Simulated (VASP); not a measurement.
# MoPt2 (Immm) in VASP: a series of runs

The runs below take MoPt2 through single point, with PBEsol.

All numbers are computed with VASP 6.6.1; they aren't measurements. Logs are shortened: lines on timing, memory, paths and dates and some standing lists are left out, and cuts for length are marked.

## Step 1: The structure

The structure is orthorhombic, space group Immm (No. 71). Conventional cell: a = 2.745 Å, b = 3.933 Å, c = 8.263 Å, α = 90.00°, β = 90.00°, γ = 90.00°. Mo (site symmetry mmm) is surrounded by 2 Mo at 2.74 Å and 10 Pt at 2.75 to 2.78 Å. Around Pt (site symmetry mm2) lie 7 Pt at 2.70 to 2.79 Å and 5 Mo at 2.75 to 2.78 Å.

## Step 2: Single point, PBEsol

The input, INCAR:

```
  PREC = Accurate
  ENCUT = 520
  EDIFF = 1E-7
  ISMEAR = 0
  SIGMA = 0.1
  LREAL = False
  LASPH = True
  NELM = 100
  ALGO = Normal
  ISIF = 2
  LWAVE = False
  LCHARG = False
  GGA = PS
  NBANDS = 24
```

The input, KPOINTS:

```
regular mesh
0
Gamma
  18 18 18
```

The input, POSCAR:

```
MoPt2
1.0
   -1.3723919229      1.9664692572      4.1315152281
    1.3723919229     -1.9664692572      4.1315152281
    1.3723919229      1.9664692572     -4.1315152281
Mo Pt
1 2
Direct
    0.0000000000      0.0000000000      0.0000000000
    0.3366345824      0.3366345824      0.0000000000
    0.6633654176      0.6633654176      0.0000000000
```

Potentials or basis: VASP PAW PBE potentials, release 64 (Mo_sv, Pt).

Started as:

```bash
> cat potpaw_PBE.64/Mo_sv/POTCAR potpaw_PBE.64/Pt/POTCAR > POTCAR
> mpirun -np 1 vasp_std > vasp.out
```

OUTCAR:

```text
PREC = Accurate
   ENCUT = 520
   EDIFF = 1E-7
   ISMEAR = 0
   LREAL = False
   LASPH = True
   NELM = 100
   ISIF = 2
   GGA = PS

 ion  position               nearest neighbor table
   1  0.000  0.000  0.000-   2 2.75   3 2.75   3 2.75   3 2.75   3 2.75   2 2.75   2 2.75   2 2.75
                             2 2.78   3 2.78
   2  0.337  0.337  0.000-   3 2.70   1 2.75   1 2.75   1 2.75   1 2.75   1 2.78   3 2.79   3 2.79
                             3 2.79   3 2.79
   3  0.663  0.663  0.000-   2 2.70   1 2.75   1 2.75   1 2.75   1 2.75   1 2.78   2 2.79   2 2.79
                             2 2.79   2 2.79

  LATTYP: Found a body centered orthorhombic cell.
 ALAT       =     2.7447838458
 B/A-ratio  =     1.4328773176
 C/A-ratio  =     3.0104485163

  Lattice vectors:

 A1 = (  -1.3723919229,   1.9664692572,   4.1315152281)
 A2 = (   1.3723919229,  -1.9664692572,   4.1315152281)
 A3 = (   1.3723919229,   1.9664692572,  -4.1315152281)

Analysis of symmetry for initial positions (statically):
=====================================================================
 Subroutine PRICEL returns:
 Original cell was already a primitive cell.

 Routine SETGRP: Setting up the symmetry group for a
 body centered orthorhombic supercell.

 Subroutine GETGRP returns: Found  8 space group operations
 (whereof  8 operations were pure point group operations)
 out of a pool of  8 trial point group operations.

The static configuration has the point symmetry D_2h.

Analysis of symmetry for dynamics (positions and initial velocities):
=====================================================================
 Subroutine PRICEL returns:
 Original cell was already a primitive cell.

 Routine SETGRP: Setting up the symmetry group for a
 body centered orthorhombic supercell.

 Subroutine GETGRP returns: Found  8 space group operations
 (whereof  8 operations were pure point group operations)
 out of a pool of  8 trial point group operations.

The dynamic configuration has the point symmetry D_2h.

 Subroutine INISYM returns: Found  8 space group operations
 (whereof  8 operations are pure point group operations),
 and found     1 'primitive' translations

----------------------------------------------------------------------------------------

                                     Primitive cell

  volume of cell :      44.6000

  direct lattice vectors                    reciprocal lattice vectors
    -1.372391923  1.966469257  4.131515228     0.000000000  0.254262810  0.121020975
     1.372391923 -1.966469257  4.131515228     0.364327414  0.000000000  0.121020975
     1.372391923  1.966469257 -4.131515228     0.364327414  0.254262810  0.000000000

  length of vectors
     4.777015701  4.777015701  4.777015701     0.281594839  0.383901733  0.444279238

  position of ions in fractional coordinates (direct lattice)
     0.000000000  0.000000000  0.000000000
     0.336634582  0.336634582  0.000000000
     0.663365418  0.663365418  0.000000000

  ion indices of the primitive-cell ions
   primitive index   ion index
                 1           1
                 2           2
                 3           3

----------------------------------------------------------------------------------------

 KPOINTS: regular mesh

Automatic generation of k-mesh.
 Grid dimensions read from file:
 generate k-points for:   18   18   18

 Generating k-lattice:

  Cartesian coordinates                     Fractional coordinates (reciprocal lattice)
     0.000000000  0.014125712  0.006723387     0.055555556  0.000000000 -0.000000000
     0.020240412  0.000000000  0.006723387    -0.000000000  0.055555556  0.000000000
     0.020240412  0.014125712  0.000000000    -0.000000000  0.000000000  0.055555556

  Length of vectors
     0.015644158  0.021327874  0.024682180

  Shift w.r.t. Gamma in fractional coordinates (k-lattice)
     0.000000000  0.000000000  0.000000000

 Subroutine IBZKPT returns following result:
 ===========================================

 Found    865 irreducible k-points:

 Following reciprocal coordinates:
            Coordinates               Weight
  0.000000  0.000000  0.000000      1.000000
  0.055556 -0.000000  0.000000      4.000000
  0.111111 -0.000000  0.000000      4.000000
  0.166667 -0.000000  0.000000      4.000000
  0.222222 -0.000000  0.000000      4.000000
  0.277778 -0.000000  0.000000      4.000000
[... 16 lines left out ...]
 -0.333333  0.055556 -0.000000      8.000000
 -0.277778  0.055556 -0.000000      8.000000
 [... further k-points ...]
   k-points           NKPTS =    865   k-points in BZ     NKDIM =    865   number of bands    NBANDS=     24
   number of dos      NEDOS =    301   number of ions     NIONS =      3
   total plane-waves  NPLWV =  46656
   dimension x,y,z NGX =    36 NGY =   36 NGZ =   36
   dimension x,y,z NGXF=    72 NGYF=   72 NGZF=   72
   ions per type =               1   2
   NGX,Y,Z   is equivalent  to a cutoff of  12.53, 12.53, 12.53 a.u.
   NGXF,Y,Z  is equivalent  to a cutoff of  25.06, 25.06, 25.06 a.u.
 SYSTEM =  unknown system
   PREC   = accura    normal or accurate (medium, high low for compatibility)
   ISTART =      0    job   : 0-new  1-cont  2-samecut
   ICHARG =      2    charge: 1-file 2-atom 10-const
   ISPIN  =      1    spin polarized calculation?
   LNONCOLLINEAR =      F non collinear calculations
   LSORBIT =      F    spin-orbit coupling
   LASPH  =      T    aspherical Exc in radial PAW
   ENCUT  =  520.0 eV  38.22 Ry    6.18 a.u.   8.88  8.88  8.88*2*pi/ulx,y,z
   NELM   =    100;   NELMIN=  2; NELMDL= -5     # of ELM steps
   EDIFF  = 0.1E-06   stopping-criterion for ELM
   LREAL  =      F    real-space projection
   EDIFFG = 0.1E-05   stopping-criterion for IOM
   NSW    =      0    number of steps for IOM
   IBRION =     -1    ionic relax: 0-MD 1-quasi-New 2-CG
   NFREE  =      0    steps in history (QN), initial steepest desc. (CG)
   ISIF   =      2    stress and relaxation
   ISYM   =      2    0-nonsym 1-usesym 2-fastsym
   POTIM  = 0.5000    time-step for ionic-motion
   TEBEG  =    0.0;   TEEND  =   0.0 temperature during run
   PSTRESS=    0.0 pullay stress
   NELECT =      34.0000    total number of electrons
   NUPDOWN=      -1.0000    fix difference up-down
   EMIN   =  10.00;   EMAX   =-10.00  energy-range for DOS
   EFERMI =   0.00;   METHOD = LEGACY
   ISMEAR =     0;   SIGMA  =   0.10  broadening in eV -4-tet -1-fermi 0-gaus
   EFERMI_NEDOS =   21; number of points for ismear=-14 and -15
   IALGO  =     38    algorithm
   IMIX   =      4    mixing-type and parameters
     AMIX     =   0.40;   BMIX     =  1.00
     AMIX_MAG =   1.60;   BMIX_MAG =  1.00
  volume/ion in A,a.u.               =      14.87       100.33
  Fermi-wavevector in a.u.,A,eV,Ry     =   1.495511  2.826106 30.430149  2.236553
  Thomas-Fermi vector in A             =   2.607646
   LORBIT       =      0    0 simple, 1 ext, 2 COOP (PROOUT), +10 PAW based schemes
   GGA     = PS    functional components
   LHFCALC =     F    Hartree Fock is set to
   AEXX    =    0.0000 exact exchange contribution
   IVDW    =     0    specifies the selected vdW correction
   LEPSILON=     F    determine dielectric tensor
   LRPA    =     F    only Hartree local field effects (RPA)
 non-spin polarized calculation
 Gauss-broadening in eV      SIGMA  =   0.10
  energy-cutoff  :      520.00
  volume of cell :       44.60
 maximum number of plane-waves:      1220
   NGX = 17   NGY = 17   NGZ = 17

 number of electron      33.9999999 magnetization

 Free energy of the ion-electron system (eV)
  ---------------------------------------------------
  ext. energy  EPLUGINS =         0.00000000
  ---------------------------------------------------
  free energy    TOTEN  =       -26.91333982 eV

  energy without entropy =      -26.90358153  energy(sigma->0) =      -26.90846067

 E-fermi :  12.3106     XC(G=0): -13.7549

 val. band max:       12.3104132090   @ k =  -0.3333   0.4444  -0.0000
 cond. band min:      12.3127570600   @ k =   0.3889   0.3889   0.1111
 fundamental gap:      0.0023438510
 Fermi energy:        12.3105677947

 k-point     1 :       0.0000    0.0000    0.0000
  band No.  band energies     occupation
      1     -49.0901      2.00000
      2     -23.2671      2.00000
      3     -23.2090      2.00000
      4     -22.6357      2.00000
      5       2.3394      2.00000
      6       5.9276      2.00000
[... 16 lines left out ...]
     23      21.7141      0.00000
     24      22.0266      0.00000

 k-point     2 :       0.0556   -0.0000    0.0000
  band No.  band energies     occupation
      1     -49.0900      2.00000
      2     -23.2670      2.00000
      3     -23.2098      2.00000
      4     -22.6357      2.00000
      5       2.3903      2.00000
      6       5.9089      2.00000
[... 16 lines left out ...]
     23      20.7756      0.00000
     24      21.4983      0.00000

 k-point     3 :       0.1111   -0.0000    0.0000
  band No.  band energies     occupation
      1     -49.0898      2.00000
      2     -23.2667      2.00000
      3     -23.2121      2.00000
      4     -22.6357      2.00000
      5       2.5406      2.00000
      6       5.8560      2.00000
[... 16 lines left out ...]
     23      19.5286      0.00000
     24      21.0322      0.00000

 k-point     4 :       0.1667   -0.0000    0.0000
  band No.  band energies     occupation
      1     -49.0895      2.00000
      2     -23.2662      2.00000
      3     -23.2157      2.00000
      4     -22.6358      2.00000
      5       2.7835      2.00000
      6       5.7697      2.00000
[... 16 lines left out ...]
     23      18.9401      0.00000
     24      20.8143      0.00000

 k-point     5 :       0.2222   -0.0000    0.0000
  band No.  band energies     occupation
      1     -49.0892      2.00000
      2     -23.2656      2.00000
      3     -23.2200      2.00000
      4     -22.6358      2.00000
      5       3.1060      2.00000
      6       5.6363      2.00000
[... 16 lines left out ...]
     23      19.1015      0.00000
     24      21.0127      0.00000

 k-point     6 :       0.2778   -0.0000    0.0000
  band No.  band energies     occupation
      1     -49.0889      2.00000
      2     -23.2650      2.00000
      3     -23.2245      2.00000
      4     -22.6359      2.00000
      5       3.4879      2.00000
      6       5.4465      2.00000
[... 16 lines left out ...]
     23      19.3496      0.00000
     24      21.6165      0.00000
[... 379 lines left out ...]
 k-point    21 :      -0.4444    0.0556   -0.0000
  band No.  band energies     occupation
      1     -49.0850      2.00000
      2     -23.2609      2.00000
      3     -23.2307      2.00000
      4     -22.6643      2.00000
      5       4.6360      2.00000
      6       5.0201      2.00000
[... 16 lines left out ...]
     23      19.7452      0.00000
     24      24.1559      0.00000

 k-point    22 :      -0.3889    0.0556    0.0000
  band No.  band energies     occupation
      1     -49.0852      2.00000
      2     -23.2609      2.00000
      3     -23.2287      2.00000
      4     -22.6643      2.00000
      5       4.3096      2.00000
      6       5.1671      2.00000
[... 16 lines left out ...]
     23      19.6022      0.00000
     24      23.1835      0.00000

 k-point    23 :      -0.3333    0.0556   -0.0000
  band No.  band energies     occupation
      1     -49.0855      2.00000
      2     -23.2611      2.00000
      3     -23.2255      2.00000
      4     -22.6643      2.00000
      5       3.9090      2.00000
      6       5.3643      2.00000
[... 16 lines left out ...]
     23      19.3937      0.00000
     24      22.2054      0.00000

 k-point    24 :      -0.2778    0.0556   -0.0000
  band No.  band energies     occupation
      1     -49.0858      2.00000
      2     -23.2616      2.00000
      3     -23.2215      2.00000
      4     -22.6643      2.00000
      5       3.5010      2.00000
      6       5.5809      2.00000
[... 16 lines left out ...]
     23      19.1251      0.00000
     24      21.3646      0.00000

 [... further k-points ...]

------------------------ aborting loop because EDIFF is reached ----------------------------------------

  FORCE on cell =-STRESS in cart. coord.  units (eV):
  Direction    XX          YY          ZZ          XY          YZ          ZX
  --------------------------------------------------------------------------------------
  -------------------------------------------------------------------------------------
  Total       -0.0286474     -0.0307483     -0.0331929      0.0000000      0.0000000      0.0000000
  in kB       -1.0291096     -1.1045812     -1.1923973      0.0000000      0.0000000      0.0000000
  external PRESSURE =      -1.1086960 kB  Pullay stress =       0.0000000 kB

 VOLUME and BASIS-vectors are now :
 -----------------------------------------------------------------------------
  energy-cutoff  :      520.00
  volume of cell :       44.60
      direct lattice vectors                 reciprocal lattice vectors
    -1.372391923  1.966469257  4.131515228     0.000000000  0.254262810  0.121020975
     1.372391923 -1.966469257  4.131515228     0.364327414  0.000000000  0.121020975
     1.372391923  1.966469257 -4.131515228     0.364327414  0.254262810  0.000000000

 POSITION                                       TOTAL-FORCE (eV/Angst)
 -----------------------------------------------------------------------------------
      0.00000      0.00000      0.00000         0.000000     -0.000000      0.000000
      0.00000      0.00000      2.78162         0.000000     -0.000000     -0.003918
      0.00000      0.00000      5.48141        -0.000000      0.000000      0.003918
 -----------------------------------------------------------------------------------
    total drift:                                0.000000     -0.000000     -0.000000

  FREE ENERGIE OF THE ION-ELECTRON SYSTEM (eV)
  ---------------------------------------------------
  free  energy   TOTEN  =       -26.9133398161 eV

  energy  without entropy=      -26.9035815314  energy(sigma->0) =      -26.90846067
```

It took 7 min on 1 thread of Intel Xeon 6975P-C (Granite Rapids), shared host; peak memory 0.9 GiB.

What came out:

```yaml
Free_energy: -26.9133 eV
Pressure: -0.1 GPa
Largest_force: 0.004 eV/Å
Band_gap_on_the_k_mesh: none (metal or under the smearing width)
```

Forces on the atoms (eV/Å):
```
Mo   0.000  0.000  0.000
Pt   0.000  0.000 -0.004
Pt   0.000  0.000  0.004
```

Caveat: the PAW data sets were made with another functional, which shifts forces and pressure a little. Spin-orbit coupling is left out, which matters for the levels of Pt.

[end of part 1 of 2]
